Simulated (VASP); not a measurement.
# TaRe (Cmmm) in VASP: single point with r2SCAN

Aim: the single point of TaRe with r2SCAN.

All numbers are computed with VASP 6.6.1; they aren't measurements. Logs are shortened: lines on timing, memory, paths and dates and some standing lists are left out, and cuts for length are marked.

### 1 The cell of the first run

It takes space group Cmmm (No. 65, orthorhombic). Conventional cell: a = 3.180 Å, b = 4.570 Å, c = 4.443 Å, α = 90.00°, β = 90.00°, γ = 90.00°. Within 3.6 Å of Ta (site symmetry mmm) lie 8 Re at 2.73 to 3.19 Å and 6 Ta at 2.78 to 3.18 Å. Within 3.6 Å of Re (site symmetry mmm) lie 8 Ta at 2.73 to 3.19 Å and 6 Re at 2.78 to 3.18 Å.

### 2 Single point, r2SCAN

POSCAR reads:

```
TaRe
1.0
    1.5898470564     -2.2850755475      0.0000000000
    1.5898470564      2.2850755475      0.0000000000
    0.0000000000      0.0000000000      4.4434361541
Ta Re
1 1
Direct
    0.5000000000      0.5000000000      0.5000000000
    0.0000000000      0.0000000000      0.0000000000
```

INCAR.step1 reads:

```
SYSTEM = TaRe
PREC     = Accurate       ! precision mode
ENCUT    = 660            ! plane-wave cutoff, eV
ISMEAR   = 0              ! smearing method
SIGMA    = 0.1            ! smearing width, eV
LREAL    = .FALSE.        ! projectors in reciprocal space
LASPH    = .TRUE.         ! aspherical terms in the spheres
NELM     = 120            ! most SCF steps
NBANDS   = 16             ! bands
GGA      = PE             ! functional
ALGO     = Normal         ! electronic algorithm
EDIFF    = 1E-5           ! SCF threshold, eV
LWAVE    = .TRUE.         ! write WAVECAR
LCHARG   = .FALSE.        ! write CHGCAR
GGA_COMPAT= .FALSE.
```

INCAR.step2 reads:

```
SYSTEM = TaRe
PREC     = Accurate       ! precision mode
ENCUT    = 660            ! plane-wave cutoff, eV
EDIFF    = 1E-6           ! SCF threshold, eV
ISMEAR   = 0              ! smearing method
SIGMA    = 0.1            ! smearing width, eV
LREAL    = .FALSE.        ! projectors in reciprocal space
LASPH    = .TRUE.         ! aspherical terms in the spheres
NELM     = 120            ! most SCF steps
ALGO     = Normal         ! electronic algorithm
ISIF     = 2              ! what is computed and relaxed
LWAVE    = .FALSE.        ! write WAVECAR
LCHARG   = .FALSE.        ! write CHGCAR
METAGGA  = R2SCAN         ! meta-GGA
LMIXTAU  = .TRUE.       
NBANDS   = 16             ! bands
ISTART   = 1            
GGA_COMPAT= .FALSE.
```

KPOINTS reads:

```
regular mesh
0
G
  14 14 8
  0 0 0
```

Potentials or basis: VASP PAW PBE potentials, release 64 (Ta_pv, Re).

The run is started by

```sh
cat potpaw_PBE.64/Ta_pv/POTCAR potpaw_PBE.64/Re/POTCAR > POTCAR
cp INCAR.step1 INCAR
mpirun -np 1 vasp_std > vasp.out
cp INCAR.step2 INCAR
mpirun -np 1 vasp_std > vasp.out
```

OUTCAR:

```text
SYSTEM = TaRe
   PREC = Accurate
   ENCUT = 660
   EDIFF = 1E-6
   ISMEAR = 0
   LREAL = .FALSE.
   LASPH = .TRUE.
   NELM = 120
   ISIF = 2
   METAGGA = R2SCAN
   ISTART = 1

 ion  position               nearest neighbor table
   1  0.500  0.500  0.500-   2 2.73   2 2.73   2 2.73   2 2.73   2 3.19   2 3.19   2 3.19   2 3.19

   2  0.000  0.000  0.000-   1 2.73   1 2.73   1 2.73   1 2.73   1 3.19   1 3.19   1 3.19   1 3.19

  LATTYP: Found a base centered orthorhombic cell.
 ALAT       =     3.1796941128
 B/A-ratio  =     1.4372926869
 C/A-ratio  =     1.3974413879

  Lattice vectors:

 A1 = (   1.5898470564,  -2.2850755475,   0.0000000000)
 A2 = (   1.5898470564,   2.2850755475,   0.0000000000)
 A3 = (   0.0000000000,   0.0000000000,   4.4434361541)

Analysis of symmetry for initial positions (statically):
=====================================================================
 Subroutine PRICEL returns:
 Original cell was already a primitive cell.

 Routine SETGRP: Setting up the symmetry group for a
 base centered orthorhombic supercell.

 Subroutine GETGRP returns: Found  8 space group operations
 (whereof  8 operations were pure point group operations)
 out of a pool of  8 trial point group operations.

The static configuration has the point symmetry D_2h.

Analysis of symmetry for dynamics (positions and initial velocities):
=====================================================================
 Subroutine PRICEL returns:
 Original cell was already a primitive cell.

 Routine SETGRP: Setting up the symmetry group for a
 base centered orthorhombic supercell.

 Subroutine GETGRP returns: Found  8 space group operations
 (whereof  8 operations were pure point group operations)
 out of a pool of  8 trial point group operations.

The dynamic configuration has the point symmetry D_2h.

 Subroutine INISYM returns: Found  8 space group operations
 (whereof  8 operations are pure point group operations),
 and found     1 'primitive' translations

----------------------------------------------------------------------------------------

                                     Primitive cell

  volume of cell :      32.2853

  direct lattice vectors                    reciprocal lattice vectors
     1.589847056 -2.285075547  0.000000000     0.314495660 -0.218811146  0.000000000
     1.589847056  2.285075547  0.000000000     0.314495660  0.218811146  0.000000000
     0.000000000  0.000000000  4.443436154     0.000000000  0.000000000  0.225051056

  length of vectors
     2.783735605  2.783735605  4.443436154     0.383126400  0.383126400  0.225051056

  position of ions in fractional coordinates (direct lattice)
     0.500000000  0.500000000  0.500000000
     0.000000000  0.000000000  0.000000000

  ion indices of the primitive-cell ions
   primitive index   ion index
                 1           1
                 2           2

----------------------------------------------------------------------------------------

 KPOINTS: regular mesh

Automatic generation of k-mesh.
 Grid dimensions read from file:
 generate k-points for:   14   14    8

 Generating k-lattice:

  Cartesian coordinates                     Fractional coordinates (reciprocal lattice)
     0.022463976 -0.015629368  0.000000000     0.071428571  0.000000000  0.000000000
     0.022463976  0.015629368  0.000000000     0.000000000  0.071428571  0.000000000
     0.000000000  0.000000000  0.028131382     0.000000000  0.000000000  0.125000000

  Length of vectors
     0.027366171  0.027366171  0.028131382

  Shift w.r.t. Gamma in fractional coordinates (k-lattice)
     0.000000000  0.000000000  0.000000000

 Subroutine IBZKPT returns following result:
 ===========================================

 Found    285 irreducible k-points:

 Following reciprocal coordinates:
            Coordinates               Weight
  0.000000  0.000000  0.000000      1.000000
  0.071429 -0.000000  0.000000      4.000000
  0.142857  0.000000  0.000000      4.000000
  0.214286  0.000000  0.000000      4.000000
  0.285714 -0.000000  0.000000      4.000000
  0.357143 -0.000000  0.000000      4.000000
[... 16 lines left out ...]
  0.214286  0.142857  0.000000      4.000000
  0.285714  0.142857  0.000000      4.000000
 [... further k-points ...]
   k-points           NKPTS =    285   k-points in BZ     NKDIM =    285   number of bands    NBANDS=     16
   number of dos      NEDOS =    301   number of ions     NIONS =      2
   total plane-waves  NPLWV =  23040
   dimension x,y,z NGX =    24 NGY =   24 NGZ =   40
   dimension x,y,z NGXF=    48 NGYF=   48 NGZF=   80
   ions per type =               1   1
   NGX,Y,Z   is equivalent  to a cutoff of  14.33, 14.33, 14.97 a.u.
   NGXF,Y,Z  is equivalent  to a cutoff of  28.67, 28.67, 29.93 a.u.
 SYSTEM =  TaRe
   PREC   = accura    normal or accurate (medium, high low for compatibility)
   ISTART =      1    job   : 0-new  1-cont  2-samecut
   ICHARG =      0    charge: 1-file 2-atom 10-const
   ISPIN  =      1    spin polarized calculation?
   LNONCOLLINEAR =      F non collinear calculations
   LSORBIT =      F    spin-orbit coupling
   LASPH  =      T    aspherical Exc in radial PAW
   ENCUT  =  660.0 eV  48.51 Ry    6.96 a.u.   5.83  5.83  9.31*2*pi/ulx,y,z
   NELM   =    120;   NELMIN=  2; NELMDL=  0     # of ELM steps
   EDIFF  = 0.1E-05   stopping-criterion for ELM
   LREAL  =      F    real-space projection
   EDIFFG = 0.1E-04   stopping-criterion for IOM
   NSW    =      0    number of steps for IOM
   IBRION =     -1    ionic relax: 0-MD 1-quasi-New 2-CG
   NFREE  =      0    steps in history (QN), initial steepest desc. (CG)
   ISIF   =      2    stress and relaxation
   ISYM   =      2    0-nonsym 1-usesym 2-fastsym
   POTIM  = 0.5000    time-step for ionic-motion
   TEBEG  =    0.0;   TEEND  =   0.0 temperature during run
   PSTRESS=    0.0 pullay stress
   NELECT =      18.0000    total number of electrons
   NUPDOWN=      -1.0000    fix difference up-down
   EMIN   =  10.00;   EMAX   =-10.00  energy-range for DOS
   EFERMI =   0.00;   METHOD = LEGACY
   ISMEAR =     0;   SIGMA  =   0.10  broadening in eV -4-tet -1-fermi 0-gaus
   EFERMI_NEDOS =   21; number of points for ismear=-14 and -15
   IALGO  =     38    algorithm
   IMIX   =      4    mixing-type and parameters
     AMIX     =   0.40;   BMIX     =  1.00
     AMIX_MAG =   1.60;   BMIX_MAG =  1.00
  volume/ion in A,a.u.               =      16.14       108.94
  Fermi-wavevector in a.u.,A,eV,Ry     =   1.347403  2.546222 24.701292  1.815494
  Thomas-Fermi vector in A             =   2.475156
   LORBIT       =      0    0 simple, 1 ext, 2 COOP (PROOUT), +10 PAW based schemes
   METAGGA = R2SCAN    functional components
   LHFCALC =     F    Hartree Fock is set to
   AEXX    =    0.0000 exact exchange contribution
   IVDW    =     0    specifies the selected vdW correction
   LEPSILON=     F    determine dielectric tensor
   LRPA    =     F    only Hartree local field effects (RPA)
 non-spin polarized calculation
 Gauss-broadening in eV      SIGMA  =   0.10
  energy-cutoff  :      660.00
  volume of cell :       32.29
 maximum number of plane-waves:      1270
   NGX = 11   NGY = 11   NGZ = 19

 number of electron      18.0000000 magnetization

 Free energy of the ion-electron system (eV)
  ---------------------------------------------------
  ext. energy  EPLUGINS =         0.00000000
  ---------------------------------------------------
  free energy    TOTEN  =      -101.54152044 eV

  energy without entropy =     -101.53718218  energy(sigma->0) =     -101.53935131

 E-fermi :   7.1166     XC(G=0): -14.4187

 val. band max:        7.1120133171   @ k =  -0.1429   0.0714   0.0000
 cond. band min:       7.1208826878   @ k =  -0.2143   0.1429   0.3750
 fundamental gap:      0.0088693707
 Fermi energy:         7.1166085525

 k-point     1 :       0.0000    0.0000    0.0000
  band No.  band energies     occupation
      1     -28.4522      2.00000
      2     -27.8546      2.00000
      3     -27.6500      2.00000
      4      -2.8433      2.00000
      5       0.7592      2.00000
      6       3.2990      2.00000
[... 8 lines left out ...]
     15      13.8956      0.00000
     16      18.6170      0.00000

 k-point     2 :       0.0714   -0.0000    0.0000
  band No.  band energies     occupation
      1     -28.4463      2.00000
      2     -27.8908      2.00000
      3     -27.6803      2.00000
      4      -2.6550      2.00000
      5       0.9357      2.00000
      6       3.3350      2.00000
[... 8 lines left out ...]
     15      14.1558      0.00000
     16      18.6081      0.00000

 k-point     3 :       0.1429    0.0000    0.0000
  band No.  band energies     occupation
      1     -28.4299      2.00000
      2     -28.0258      2.00000
      3     -27.7288      2.00000
      4      -2.1132      2.00000
      5       1.4231      2.00000
      6       3.4136      2.00000
[... 8 lines left out ...]
     15      14.9869      0.00000
     16      18.0937      0.00000

 k-point     4 :       0.2143    0.0000    0.0000
  band No.  band energies     occupation
      1     -28.4060      2.00000
      2     -28.2522      2.00000
      3     -27.7603      2.00000
      4      -1.2854      2.00000
      5       2.0717      2.00000
      6       3.5108      2.00000
[... 8 lines left out ...]
     15      16.2907      0.00000
     16      17.1127      0.00000
[... 324 lines left out ...]
 k-point    22 :       0.1429    0.1429    0.0000
  band No.  band energies     occupation
      1     -28.4070      2.00000
      2     -28.1759      2.00000
      3     -27.9011      2.00000
      4      -0.9649      2.00000
      5       2.5036      2.00000
      6       3.1928      2.00000
[... 8 lines left out ...]
     15      16.3049      0.00000
     16      16.7952      0.00000

 k-point    23 :       0.2143    0.1429    0.0000
  band No.  band energies     occupation
      1     -28.3829      2.00000
      2     -28.3407      2.00000
      3     -27.9917      2.00000
      4      -0.0336      2.00000
      5       2.9720      2.00000
      6       3.5148      2.00000
[... 8 lines left out ...]
     15      15.3755      0.00000
     16      17.9581      0.00000

 k-point    24 :       0.2857    0.1429    0.0000
  band No.  band energies     occupation
      1     -28.5534      2.00000
      2     -28.3561      2.00000
      3     -28.0280      2.00000
      4       0.9292      2.00000
      5       3.0117      2.00000
      6       4.1595      2.00000
[... 8 lines left out ...]
     15      14.8951      0.00000
     16      18.7067      0.00000

 [... further k-points ...]

------------------------ aborting loop because EDIFF is reached ----------------------------------------

  FORCE on cell =-STRESS in cart. coord.  units (eV):
  Direction    XX          YY          ZZ          XY          YZ          ZX
  --------------------------------------------------------------------------------------
  -------------------------------------------------------------------------------------
  Total        0.1025921      0.1116567      0.0729887     -0.0000000      0.0000000      0.0000000
  in kB        5.0911944      5.5410289      3.6221087     -0.0000000      0.0000000      0.0000000
  external PRESSURE =       4.7514440 kB  Pullay stress =       0.0000000 kB

 VOLUME and BASIS-vectors are now :
 -----------------------------------------------------------------------------
  energy-cutoff  :      660.00
  volume of cell :       32.29
      direct lattice vectors                 reciprocal lattice vectors
     1.589847056 -2.285075547  0.000000000     0.314495660 -0.218811146  0.000000000
     1.589847056  2.285075547  0.000000000     0.314495660  0.218811146  0.000000000
     0.000000000  0.000000000  4.443436154     0.000000000  0.000000000  0.225051056

 POSITION                                       TOTAL-FORCE (eV/Angst)
 -----------------------------------------------------------------------------------
      1.58985      0.00000      2.22172         0.000000      0.000000      0.000000
      0.00000      0.00000      0.00000        -0.000000      0.000000      0.000000
 -----------------------------------------------------------------------------------
    total drift:                                0.000000      0.000000     -0.000000

  FREE ENERGIE OF THE ION-ELECTRON SYSTEM (eV)
  ---------------------------------------------------
  free  energy   TOTEN  =      -101.5415204420 eV

  energy  without entropy=     -101.5371821764  energy(sigma->0) =     -101.53935131
```

It took 10 min on 1 thread of Intel Xeon 8481C, shared host; peak memory 0.36 GiB.

Results:

| Property | Result |
| --- | --- |
| Free energy | -101.5415 eV |
| Pressure | 0.5 GPa |
| Band gap on the k mesh | zero (bands 9 and 10 overlap by 3.53 eV) |

Levels at points of the mesh, in eV from the Fermi level:
```
           k point  band 5  band 6  band 7  band 8  band 9  band 10  band 11  band 12  band 13  band 14
(0.00, 0.00, 0.00)   -6.36   -3.82   -1.68   -1.38   -0.54     0.88     1.27     1.30     3.64     4.51
(0.50, 0.00, 0.00)   -4.42   -3.72   -2.70   -2.61   -1.82     0.50     1.78     3.34     5.08     5.64
(0.50, 0.50, 0.00)   -5.89   -5.81   -3.79    0.31    2.39     3.52     3.67     5.24     5.76     7.60
(0.00, 0.00, 0.50)   -6.97   -3.35   -2.43   -1.33   -0.88     0.15     0.22     1.14     2.97     2.98
(0.50, 0.00, 0.50)   -6.28   -4.03   -3.25    0.24    1.04     1.48     1.55     3.80     4.77     5.20
(0.50, 0.50, 0.50)   -4.25   -4.12   -3.35   -1.62   -0.83     0.43     1.41     3.57     7.42     7.50
```

Caveat: the PAW data sets were made with another functional, which shifts forces and pressure a little; spin-orbit coupling is left out, which moves the levels of the heavy elements.
